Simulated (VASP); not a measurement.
# Sr2Mg in VASP: a series of runs, part 2 of 2

VASP 6.6.1. The steps go on from the part before.

## (4) Single point, PBEsol

The input, INCAR:

```
SYSTEM = Sr2Mg
PREC     = Accurate       ! precision mode
ENCUT    = 520            ! plane-wave cutoff, eV
EDIFF    = 1E-7           ! SCF threshold, eV
ISMEAR   = 1              ! smearing method
SIGMA    = 0.1            ! smearing width, eV
LREAL    = .False.        ! projectors in reciprocal space
LASPH    = .True.         ! aspherical terms in the spheres
NELM     = 60             ! most SCF steps
ALGO     = Normal         ! electronic algorithm
ISIF     = 2              ! what is computed and relaxed
LWAVE    = .False.        ! write WAVECAR
LCHARG   = .True.         ! write CHGCAR
GGA      = PS             ! functional
LELF     = .True.         ! ELF
LVHAR    = .True.       
NBANDS   = 31             ! bands
```

The input, KPOINTS:

```
regular mesh
0
Gamma
  5 5 4
  0 0 0
```

The input, POSCAR:

```
Sr2Mg
1.0
    6.8762229200      0.0000000000      0.0000000000
   -3.4381114600      5.9549837300      0.0000000000
    0.0000000000      0.0000000000      6.2913830000
Sr Mg
4 2
Direct
    0.6454134998      0.0000000000      0.5000000000
    0.3545865003      0.3545865003      0.5000000000
   -0.0041981643      0.6370171712      0.5000000000
    0.0000000000      0.0000000000      0.0000000000
    0.6666666711      0.3333333305      0.0000000000
    0.3333333312      0.6666666711      0.0000000000
```

Potentials or basis: VASP PAW PBE potentials, release 64 (Sr_sv, Mg).

On the command line:

```bash
$ cat potpaw_PBE.64/Sr_sv/POTCAR potpaw_PBE.64/Mg/POTCAR > POTCAR
$ mpirun -np 1 vasp_std > vasp.out
```

OUTCAR:

```text
SYSTEM = Sr2Mg
   PREC = Accurate
   ENCUT = 520
   EDIFF = 1E-7
   ISMEAR = 1
   LREAL = .False.
   LASPH = .True.
   NELM = 60
   ISIF = 2
   GGA = PS

 ion  position               nearest neighbor table
   1  0.645  0.000  0.500-   3 3.80   2 3.85   2 3.85   5 3.85   5 3.85   6 3.85   6 3.85   3 3.88
                             4 3.98   4 3.98   2 4.22   3 4.25
   2  0.355  0.355  0.500-   3 3.83   3 3.83   1 3.85   1 3.85   6 3.85   6 3.85   5 3.85   5 3.85
                             4 3.98   4 3.98   1 4.22   3 4.27
   3  0.996  0.637  0.500-   1 3.80   2 3.83   2 3.83   5 3.83   5 3.83   6 3.85   6 3.85   1 3.88
                             4 4.01   4 4.01   1 4.25   2 4.27
   4  0.000  0.000  0.000-   5 3.97   6 3.97   6 3.97   5 3.97   6 3.97   5 3.97   1 3.98   1 3.98
                             2 3.98   2 3.98   3 4.01   3 4.01
   5  0.667  0.333  0.000-   3 3.83   3 3.83   1 3.85   1 3.85   2 3.85   2 3.85   4 3.97   4 3.97
                             4 3.97
   6  0.333  0.667  0.000-   1 3.85   1 3.85   2 3.85   2 3.85   3 3.85   3 3.85   4 3.97   4 3.97
                             4 3.97

  LATTYP: Found a hexagonal cell.
 ALAT       =     6.8762229200
 C/A-ratio  =     0.9149475043

  Lattice vectors:

[... 191 lines left out ...]
 fundamental gap:      0.0198495877
 Fermi energy:         1.6721246823

 k-point     1 :       0.0000    0.0000    0.0000
  band No.  band energies     occupation
      1     -34.7634      2.00000
      2     -34.5492      2.00000
      3     -34.5176      2.00000
      4     -34.5152      2.00000
      5     -16.8274      2.00000
      6     -16.7779      2.00000
[... 805 lines left out ...]
     30       3.6287     -0.00000
     31       4.1207      0.00000

 [... further k-points ...]

------------------------ aborting loop because EDIFF is reached ----------------------------------------

  FORCE on cell =-STRESS in cart. coord.  units (eV):
  Direction    XX          YY          ZZ          XY          YZ          ZX
  --------------------------------------------------------------------------------------
  -------------------------------------------------------------------------------------
  Total       -1.0929605     -1.0530560     -0.9440427      0.0448662      0.0000000      0.0000000
  in kB       -6.7973309     -6.5491567     -5.8711824      0.2790314      0.0000000      0.0000000
  external PRESSURE =      -6.4058900 kB  Pullay stress =       0.0000000 kB

 VOLUME and BASIS-vectors are now :
 -----------------------------------------------------------------------------
  energy-cutoff  :      520.00
  volume of cell :      257.62
      direct lattice vectors                 reciprocal lattice vectors
     6.876222920  0.000000000  0.000000000     0.145428677  0.083963286  0.000000000
    -3.438111460  5.954983730  0.000000000     0.000000000  0.167926571  0.000000000
     0.000000000  0.000000000  6.291383000     0.000000000  0.000000000  0.158947564

 POSITION                                       TOTAL-FORCE (eV/Angst)
 -----------------------------------------------------------------------------------
      4.43801      0.00000      3.14569         0.008732     -0.062280      0.000000
      1.21911      2.11156      3.14569        -0.008228     -0.059404      0.000000
      4.65722      3.79343      3.14569        -0.006543      0.149746      0.000000
      0.00000      0.00000      0.00000         0.007118     -0.012286      0.000000
      3.43811      1.98499      0.00000        -0.001408     -0.010497      0.000000
     -0.00000      3.96999      0.00000         0.000329     -0.005278      0.000000
 -----------------------------------------------------------------------------------
    total drift:                               -0.000003      0.000007     -0.000000

  FREE ENERGIE OF THE ION-ELECTRON SYSTEM (eV)
  ---------------------------------------------------
  free  energy   TOTEN  =       -10.3198954632 eV

  energy  without entropy=      -10.3197384049  energy(sigma->0) =      -10.31984311
```

Run time: 13 min. Hardware: 1 thread of Intel Xeon 8259CL, shared host; peak memory 0.53 GiB.

What came out:

```yaml
Free_energy: -10.3199 eV
Pressure: -0.6 GPa
Largest_force: 0.150 eV/Å
Band_gap_on_the_k_mesh: zero (bands 22 and 23 overlap by 0.50 eV)
```

Forces on the atoms (eV/Å):
```
Sr   0.009 -0.062  0.000
Sr  -0.008 -0.059  0.000
Sr  -0.007  0.150  0.000
Sr   0.007 -0.012  0.000
Mg  -0.001 -0.010  0.000
Mg   0.000 -0.005  0.000
```

Levels at points of the mesh, in eV from the Fermi level:
```tsv
k point	band 20	band 21	band 22	band 23	band 24	band 25
(0.00, 0.00, 0.00)	-0.63	-0.62	-0.08	-0.02	0.30	0.30
(0.00, 0.00, 0.50)	-0.29	-0.27	0.38	0.40	0.42	0.50
```

Caveat: the PAW data sets were made with another functional, which shifts forces and pressure a little.

## (5) Single point, PBEsol

The input, INCAR:

```
  ALGO = Normal
  EDIFF = 1E-7
  ENCUT = 520
  GGA = PS
  ISIF = 2
  ISMEAR = 1
  LASPH = True
  LCHARG = False
  LREAL = False
  LWAVE = False
  NBANDS = 31
  NELM = 60
  PREC = Accurate
  SIGMA = 0.1
```

The input, KPOINTS:

```
k-points
0
Gamma
  5 5 4
```

POSCAR, as its differences from that of step 4:

```diff
@@ -10,3 +10,3 @@
     0.3545865003      0.3545865003      0.5000000000
-   -0.0041981643      0.6370171712      0.5000000000
+    0.0041981643      0.6538098283      0.5000000000
     0.0000000000      0.0000000000      0.0000000000
```

Potentials or basis: VASP PAW PBE potentials, release 64 (Sr_sv, Mg).

On the command line:

```bash
$ cat potpaw_PBE.64/Sr_sv/POTCAR potpaw_PBE.64/Mg/POTCAR > POTCAR
$ mpirun -np 1 vasp_std > vasp.out
```

OUTCAR:

```text
EDIFF = 1E-7
   ENCUT = 520
   GGA = PS
   ISIF = 2
   ISMEAR = 1
   LASPH = True
   LREAL = False
   NELM = 60
   PREC = Accurate

 ion  position               nearest neighbor table
   1  0.645  0.000  0.500-   3 3.82   2 3.85   2 3.85   5 3.85   5 3.85   6 3.85   6 3.85   3 3.90
                             4 3.98   4 3.98   3 4.20   2 4.22
   2  0.355  0.355  0.500-   1 3.85   1 3.85   6 3.85   6 3.85   5 3.85   5 3.85   3 3.87   3 3.87
[... 1033 lines left out ...]
  -------------------------------------------------------------------------------------
  Total       -1.1233327     -1.1559486     -0.8259144     -0.0447170      0.0000000      0.0000000
  in kB       -6.9862215     -7.1890659     -5.1365196     -0.2781034      0.0000000      0.0000000
  external PRESSURE =      -6.4372690 kB  Pullay stress =       0.0000000 kB

 VOLUME and BASIS-vectors are now :
 -----------------------------------------------------------------------------
  energy-cutoff  :      520.00
  volume of cell :      257.62
      direct lattice vectors                 reciprocal lattice vectors
     6.876222920  0.000000000  0.000000000     0.145428677  0.083963286  0.000000000
    -3.438111460  5.954983730  0.000000000     0.000000000  0.167926571  0.000000000
     0.000000000  0.000000000  6.291383000     0.000000000  0.000000000  0.158947564

 POSITION                                       TOTAL-FORCE (eV/Angst)
 -----------------------------------------------------------------------------------
      4.43801      0.00000      3.14569         0.054564      0.058351      0.000000
      1.21911      2.11156      3.14569        -0.023373      0.008091      0.000000
     -2.21900      3.89343      3.14569        -0.023667     -0.093944      0.000000
      0.00000      0.00000      0.00000        -0.007478      0.012448      0.000000
      3.43811      1.98499      0.00000         0.000771      0.009550      0.000000
     -0.00000      3.96999      0.00000        -0.000818      0.005505      0.000000
 -----------------------------------------------------------------------------------
    total drift:                                0.000001      0.000005     -0.000000

  FREE ENERGIE OF THE ION-ELECTRON SYSTEM (eV)
  ---------------------------------------------------
  free  energy   TOTEN  =       -10.3226515495 eV

  energy  without entropy=      -10.3222939798  energy(sigma->0) =      -10.32253236
```

OSZICAR:

```text
N       E                     dE             d eps       ncg     rms          rms(c)
DAV:   1     0.273631396059E+03    0.27363E+03   -0.19125E+04  2418   0.119E+03
DAV:   2     0.143486738253E+02   -0.25928E+03   -0.25368E+03  2771   0.272E+02
DAV:   3    -0.906582922880E+01   -0.23415E+02   -0.23004E+02  3909   0.582E+01
DAV:   4    -0.104393963405E+02   -0.13736E+01   -0.13688E+01  3592   0.137E+01
DAV:   5    -0.105015679967E+02   -0.62172E-01   -0.62153E-01  3544   0.242E+00    0.278E+01
DAV:   6    -0.103422937965E+02    0.15927E+00   -0.37789E-01  3034   0.224E+00    0.151E+01
DAV:   7    -0.103267829750E+02    0.15511E-01   -0.15710E-01  3223   0.194E+00    0.143E+00
DAV:   8    -0.103225461418E+02    0.42368E-02   -0.24682E-02  3217   0.500E-01    0.328E-01
DAV:   9    -0.103226093512E+02   -0.63209E-04   -0.23873E-03  3478   0.181E-01    0.119E-01
DAV:  10    -0.103226464730E+02   -0.37122E-04   -0.19288E-04  3501   0.517E-02    0.411E-02
DAV:  11    -0.103226512591E+02   -0.47861E-05   -0.20117E-05  3517   0.212E-02    0.898E-03
DAV:  12    -0.103226515559E+02   -0.29675E-06   -0.20509E-06  3341   0.616E-03    0.352E-03
DAV:  13    -0.103226519012E+02   -0.34533E-06   -0.52004E-07  3076   0.346E-03    0.227E-03
DAV:  14    -0.103226516310E+02    0.27023E-06   -0.68493E-08  1972   0.134E-03    0.665E-04
DAV:  15    -0.103226515495E+02    0.81470E-07   -0.25907E-08  1944   0.742E-04
   1 F= -.10322652E+02 E0= -.10322532E+02  d E =-.357570E-03
```

Wall time 13 min (1 thread of Intel Xeon 8259CL, shared host); peak memory 0.53 GiB.

Results:

| Property | Result |
| --- | --- |
| Free energy | -10.3227 eV |
| Pressure | -0.6 GPa |
| Largest force | 0.097 eV/Å |
| Band gap on the k mesh | zero (bands 22 and 23 overlap by 0.44 eV) |

Forces in eV/Å, atoms in the order of the input:
```
Sr   0.055  0.058  0.000
Sr  -0.023  0.008  0.000
Sr  -0.024 -0.094  0.000
Sr  -0.007  0.012  0.000
Mg   0.001  0.010  0.000
Mg  -0.001  0.006  0.000
```

Stress tensor (GPa, compression positive):
```
-0.70 -0.03  0.00
-0.03 -0.72  0.00
 0.00  0.00 -0.51
```

Caveat: the PAW data sets were made with another functional, which shifts forces and pressure a little.

## (6) Summary

```csv
cell,gap on the mesh (eV),pressure (GPa),largest force (eV/Å)
"as given, atomic positions A",none,-0.6,0.03
"as given, atomic positions B",none,-0.6,0.27
"as given, atomic positions C",none,-0.6,0.15
"as given, atomic positions D",none,-0.6,0.10
```

Alike in all rows: task single point; level PBEsol; potentials or basis VASP PAW PBE potentials, release 64 (Sr_sv, Mg); no spin polarisation; k mesh 5 × 5 × 4; cutoff (eV) 520; smearing methfessel-paxton 0.1 eV.

Caveats: the PAW data sets were made with another functional, which shifts forces and pressure a little.

Total energies depend on the potentials used, so only differences within one code and one set of settings carry meaning.

The gap in the log of VASP goes by the Fermi energy; the results here count the filled bands.